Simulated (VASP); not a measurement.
# ZrHg3 (Pm-3m) in VASP: single point with PBEsol

Aim: the single point of ZrHg3 with PBEsol.

Everything below comes from runs of VASP 6.6.1. Logs are shortened: lines on timing, memory, paths and dates and some standing lists are left out, and cuts for length are marked.

**1. The cell of the first run**

The structure is cubic, space group Pm-3m (No. 221). Conventional cell: a = 4.209 Å, b = 4.209 Å, c = 4.209 Å, α = 90.00°, β = 90.00°, γ = 90.00°. Around Zr (site symmetry m-3m) lie 12 Hg at 2.98 Å. Hg (site symmetry 4/mmm) is surrounded by 4 Zr at 2.98 Å and 8 Hg at 2.98 Å.

**2. Single point, PBEsol (functional PBEsol, strained and moved within the space group)**

Input file INCAR:

```
SYSTEM = ZrHg3
ALGO     = Normal         ! electronic algorithm
EDIFF    = 1E-6           ! SCF threshold, eV
ENCUT    = 520            ! plane-wave cutoff, eV
GGA      = PS             ! functional
ISIF     = 2              ! what is computed and relaxed
ISMEAR   = 0              ! smearing method
LASPH    = .TRUE.         ! aspherical terms in the spheres
LCHARG   = .FALSE.        ! write CHGCAR
LREAL    = .FALSE.        ! projectors in reciprocal space
LWAVE    = .FALSE.        ! write WAVECAR
NBANDS   = 32             ! bands
NELM     = 100            ! most SCF steps
PREC     = Accurate       ! precision mode
SIGMA    = 0.1            ! smearing width, eV
```

Input file KPOINTS:

```
k-points
0
G
  10 10 10
  0 0 0
```

Input file POSCAR:

```
ZrHg3
1.0
    4.2093623600      0.0000000000      0.0000000000
    0.0000000000      4.2093623600      0.0000000000
    0.0000000000      0.0000000000      4.2093623600
Zr Hg
1 3
Direct
    0.0000000000      0.0000000000      0.0000000000
    0.0000000000      0.5000000000      0.5000000000
    0.5000000000      0.0000000000      0.5000000000
    0.5000000000      0.5000000000      0.0000000000
```

Potentials or basis: VASP PAW PBE potentials, release 64 (Zr_sv, Hg).

Started as:

```bash
> cat potpaw_PBE.64/Zr_sv/POTCAR potpaw_PBE.64/Hg/POTCAR > POTCAR
> mpirun -np 1 vasp_std > vasp.out
```

OUTCAR:

```text
SYSTEM = ZrHg3
   EDIFF = 1E-6
   ENCUT = 520
   GGA = PS
   ISIF = 2
   ISMEAR = 0
   LASPH = .TRUE.
   LREAL = .FALSE.
   NELM = 100
   PREC = Accurate

 ion  position               nearest neighbor table
   1  0.000  0.000  0.000-   2 2.98   3 2.98   4 2.98   2 2.98   3 2.98   2 2.98   4 2.98   2 2.98
                             3 2.98   4 2.98   3 2.98   4 2.98
   2  0.000  0.500  0.500-   1 2.98   3 2.98   4 2.98   1 2.98   4 2.98   1 2.98   3 2.98   1 2.98
                             3 2.98   4 2.98   4 2.98   3 2.98
   3  0.500  0.000  0.500-   1 2.98   2 2.98   4 2.98   1 2.98   4 2.98   2 2.98   4 2.98   4 2.98
                             1 2.98   2 2.98   1 2.98   2 2.98
   4  0.500  0.500  0.000-   1 2.98   2 2.98   3 2.98   2 2.98   3 2.98   1 2.98   3 2.98   3 2.98
                             1 2.98   2 2.98   2 2.98   1 2.98

  LATTYP: Found a simple cubic cell.
 ALAT       =     4.2093623600

  Lattice vectors:

 A1 = (   4.2093623600,   0.0000000000,   0.0000000000)
 A2 = (   0.0000000000,   4.2093623600,   0.0000000000)
 A3 = (   0.0000000000,   0.0000000000,   4.2093623600)

Analysis of symmetry for initial positions (statically):
=====================================================================
 Subroutine PRICEL returns:
 Original cell was already a primitive cell.

 Routine SETGRP: Setting up the symmetry group for a
 simple cubic supercell.

 Subroutine GETGRP returns: Found 48 space group operations
 (whereof 48 operations were pure point group operations)
 out of a pool of 48 trial point group operations.

The static configuration has the point symmetry O_h .

Analysis of symmetry for dynamics (positions and initial velocities):
=====================================================================
 Subroutine PRICEL returns:
 Original cell was already a primitive cell.

 Routine SETGRP: Setting up the symmetry group for a
 simple cubic supercell.

 Subroutine GETGRP returns: Found 48 space group operations
 (whereof 48 operations were pure point group operations)
 out of a pool of 48 trial point group operations.

The dynamic configuration has the point symmetry O_h .

 Subroutine INISYM returns: Found 48 space group operations
 (whereof 48 operations are pure point group operations),
 and found     1 'primitive' translations

----------------------------------------------------------------------------------------

                                     Primitive cell

  volume of cell :      74.5846

  direct lattice vectors                    reciprocal lattice vectors
     4.209362360  0.000000000  0.000000000     0.237565673  0.000000000  0.000000000
     0.000000000  4.209362360  0.000000000     0.000000000  0.237565673  0.000000000
     0.000000000  0.000000000  4.209362360     0.000000000  0.000000000  0.237565673

  length of vectors
     4.209362360  4.209362360  4.209362360     0.237565673  0.237565673  0.237565673

  position of ions in fractional coordinates (direct lattice)
     0.000000000  0.000000000  0.000000000
     0.000000000  0.500000000  0.500000000
     0.500000000  0.000000000  0.500000000
     0.500000000  0.500000000  0.000000000

  ion indices of the primitive-cell ions
   primitive index   ion index
                 1           1
                 2           2
                 3           3
                 4           4

----------------------------------------------------------------------------------------

 KPOINTS: k-points

Automatic generation of k-mesh.
 Grid dimensions read from file:
 generate k-points for:   10   10   10

 Generating k-lattice:

  Cartesian coordinates                     Fractional coordinates (reciprocal lattice)
     0.023756567  0.000000000  0.000000000     0.100000000  0.000000000  0.000000000
     0.000000000  0.023756567  0.000000000     0.000000000  0.100000000  0.000000000
     0.000000000  0.000000000  0.023756567     0.000000000  0.000000000  0.100000000

  Length of vectors
     0.023756567  0.023756567  0.023756567

  Shift w.r.t. Gamma in fractional coordinates (k-lattice)
     0.000000000  0.000000000  0.000000000

 Subroutine IBZKPT returns following result:
 ===========================================

 Found     56 irreducible k-points:

 Following reciprocal coordinates:
            Coordinates               Weight
  0.000000  0.000000  0.000000      1.000000
  0.100000  0.000000  0.000000      6.000000
  0.200000  0.000000  0.000000      6.000000
  0.300000  0.000000  0.000000      6.000000
  0.400000  0.000000  0.000000      6.000000
  0.500000  0.000000  0.000000      3.000000
[... 16 lines left out ...]
  0.200000  0.100000  0.100000     24.000000
  0.300000  0.100000  0.100000     24.000000
 [... further k-points ...]
   k-points           NKPTS =     56   k-points in BZ     NKDIM =     56   number of bands    NBANDS=     32
   number of dos      NEDOS =    301   number of ions     NIONS =      4
   total plane-waves  NPLWV =  32768
   dimension x,y,z NGX =    32 NGY =   32 NGZ =   32
   dimension x,y,z NGXF=    64 NGYF=   64 NGZF=   64
   ions per type =               1   3
   NGX,Y,Z   is equivalent  to a cutoff of  12.64, 12.64, 12.64 a.u.
   NGXF,Y,Z  is equivalent  to a cutoff of  25.28, 25.28, 25.28 a.u.
 SYSTEM =  ZrHg3
   PREC   = accura    normal or accurate (medium, high low for compatibility)
   ISTART =      0    job   : 0-new  1-cont  2-samecut
   ICHARG =      2    charge: 1-file 2-atom 10-const
   ISPIN  =      1    spin polarized calculation?
   LNONCOLLINEAR =      F non collinear calculations
   LSORBIT =      F    spin-orbit coupling
   LASPH  =      T    aspherical Exc in radial PAW
   ENCUT  =  520.0 eV  38.22 Ry    6.18 a.u.   7.83  7.83  7.83*2*pi/ulx,y,z
   NELM   =    100;   NELMIN=  2; NELMDL= -5     # of ELM steps
   EDIFF  = 0.1E-05   stopping-criterion for ELM
   LREAL  =      F    real-space projection
   EDIFFG = 0.1E-04   stopping-criterion for IOM
   NSW    =      0    number of steps for IOM
   IBRION =     -1    ionic relax: 0-MD 1-quasi-New 2-CG
   NFREE  =      0    steps in history (QN), initial steepest desc. (CG)
   ISIF   =      2    stress and relaxation
   ISYM   =      2    0-nonsym 1-usesym 2-fastsym
   POTIM  = 0.5000    time-step for ionic-motion
   TEBEG  =    0.0;   TEEND  =   0.0 temperature during run
   PSTRESS=    0.0 pullay stress
   NELECT =      48.0000    total number of electrons
   NUPDOWN=      -1.0000    fix difference up-down
   EMIN   =  10.00;   EMAX   =-10.00  energy-range for DOS
   EFERMI =   0.00;   METHOD = LEGACY
   ISMEAR =     0;   SIGMA  =   0.10  broadening in eV -4-tet -1-fermi 0-gaus
   EFERMI_NEDOS =   21; number of points for ismear=-14 and -15
   IALGO  =     38    algorithm
   IMIX   =      4    mixing-type and parameters
     AMIX     =   0.40;   BMIX     =  1.00
     AMIX_MAG =   1.60;   BMIX_MAG =  1.00
  volume/ion in A,a.u.               =      18.65       125.83
  Fermi-wavevector in a.u.,A,eV,Ry     =   1.413423  2.670983 27.181251  1.997766
  Thomas-Fermi vector in A             =   2.535070
   LORBIT       =      0    0 simple, 1 ext, 2 COOP (PROOUT), +10 PAW based schemes
   GGA     = PS    functional components
   LHFCALC =     F    Hartree Fock is set to
   AEXX    =    0.0000 exact exchange contribution
   IVDW    =     0    specifies the selected vdW correction
   LEPSILON=     F    determine dielectric tensor
   LRPA    =     F    only Hartree local field effects (RPA)
 non-spin polarized calculation
 Gauss-broadening in eV      SIGMA  =   0.10
  energy-cutoff  :      520.00
  volume of cell :       74.58
 maximum number of plane-waves:      2040
 NGX is ok and might be reduce to    32
   NGX = 15   NGY = 15   NGZ = 15

 number of electron      48.0000007 magnetization

 Free energy of the ion-electron system (eV)
  ---------------------------------------------------
  ext. energy  EPLUGINS =         0.00000000
  ---------------------------------------------------
  free energy    TOTEN  =       -11.17175768 eV

  energy without entropy =      -11.15280109  energy(sigma->0) =      -11.16227938

 E-fermi :   6.4131     XC(G=0): -12.3754

 val. band max:        6.4004472477   @ k =   0.2000   0.2000   0.0000
 cond. band min:       6.4130881791   @ k =   0.4000   0.3000   0.2000
 fundamental gap:      0.0126409314
 Fermi energy:         6.4130850579

 k-point     1 :       0.0000    0.0000    0.0000
  band No.  band energies     occupation
      1     -42.4580      2.00000
      2     -20.5592      2.00000
      3     -20.5592      2.00000
      4     -20.5592      2.00000
      5      -4.0237      2.00000
      6      -2.6239      2.00000
[... 24 lines left out ...]
     31      13.5806      0.00000
     32      13.5806      0.00000

 k-point     2 :       0.1000    0.0000    0.0000
  band No.  band energies     occupation
      1     -42.4578      2.00000
      2     -20.5649      2.00000
      3     -20.5597      2.00000
      4     -20.5597      2.00000
      5      -3.9181      2.00000
      6      -2.5695      2.00000
[... 24 lines left out ...]
     31      13.7661      0.00000
     32      13.7661      0.00000

 k-point     3 :       0.2000    0.0000    0.0000
  band No.  band energies     occupation
      1     -42.4573      2.00000
      2     -20.5797      2.00000
      3     -20.5611      2.00000
      4     -20.5611      2.00000
      5      -3.6137      2.00000
      6      -2.4144      2.00000
[... 24 lines left out ...]
     31      14.0171      0.00000
     32      14.0171      0.00000

 k-point     4 :       0.3000    0.0000    0.0000
  band No.  band energies     occupation
      1     -42.4566      2.00000
      2     -20.5979      2.00000
      3     -20.5628      2.00000
      4     -20.5628      2.00000
      5      -3.1631      2.00000
      6      -2.3130      2.00000
[... 654 lines left out ...]
     31      14.1040      0.00000
     32      14.2920      0.00000

 k-point    23 :       0.2000    0.1000    0.1000
  band No.  band energies     occupation
      1     -42.4569      2.00000
      2     -20.5805      2.00000
      3     -20.5670      2.00000
      4     -20.5649      2.00000
      5      -3.4347      2.00000
      6      -2.3448      2.00000
[... 24 lines left out ...]
     31      14.1241      0.00000
     32      14.3693      0.00000

 k-point    24 :       0.3000    0.1000    0.1000
  band No.  band energies     occupation
      1     -42.4563      2.00000
      2     -20.5970      2.00000
      3     -20.5686      2.00000
      4     -20.5660      2.00000
      5      -3.0214      2.00000
      6      -2.2351      2.00000
[... 24 lines left out ...]
     31      13.7004      0.00000
     32      14.0237      0.00000

 [... further k-points ...]
[... 5 lines left out ...]
  --------------------------------------------------------------------------------------
  -------------------------------------------------------------------------------------
  Total        7.1842762      7.1842762      7.1842762     -0.0000000     -0.0000000      0.0000000
  in kB      154.3279762    154.3279762    154.3279762     -0.0000000     -0.0000000      0.0000000
  external PRESSURE =     154.3279762 kB  Pullay stress =       0.0000000 kB

 VOLUME and BASIS-vectors are now :
 -----------------------------------------------------------------------------
  energy-cutoff  :      520.00
  volume of cell :       74.58
      direct lattice vectors                 reciprocal lattice vectors
     4.209362360  0.000000000  0.000000000     0.237565673  0.000000000  0.000000000
     0.000000000  4.209362360  0.000000000     0.000000000  0.237565673  0.000000000
     0.000000000  0.000000000  4.209362360     0.000000000  0.000000000  0.237565673

 POSITION                                       TOTAL-FORCE (eV/Angst)
 -----------------------------------------------------------------------------------
      0.00000      0.00000      0.00000         0.000000      0.000000      0.000000
      0.00000      2.10468      2.10468         0.000000      0.000000      0.000000
      2.10468      0.00000      2.10468         0.000000      0.000000      0.000000
      2.10468      2.10468      0.00000         0.000000      0.000000      0.000000
 -----------------------------------------------------------------------------------
    total drift:                                0.000000     -0.000000     -0.000000

  FREE ENERGIE OF THE ION-ELECTRON SYSTEM (eV)
  ---------------------------------------------------
  free  energy   TOTEN  =       -11.1717576794 eV

  energy  without entropy=      -11.1528010868  energy(sigma->0) =      -11.16227938
```

It took 47 s on 1 thread of Intel Xeon 6975P-C (Granite Rapids), shared host; peak memory 0.24 GiB.

Results:

* Free energy: -11.1718 eV
* Pressure: 15.4 GPa
* Band gap on the k mesh: none (metal or under the smearing width)

Caveat: so large a pressure means that the cell lies far from this level's equilibrium, or that cutoff or potentials fall short; the potentials were made for another functional, which shifts forces and pressure.
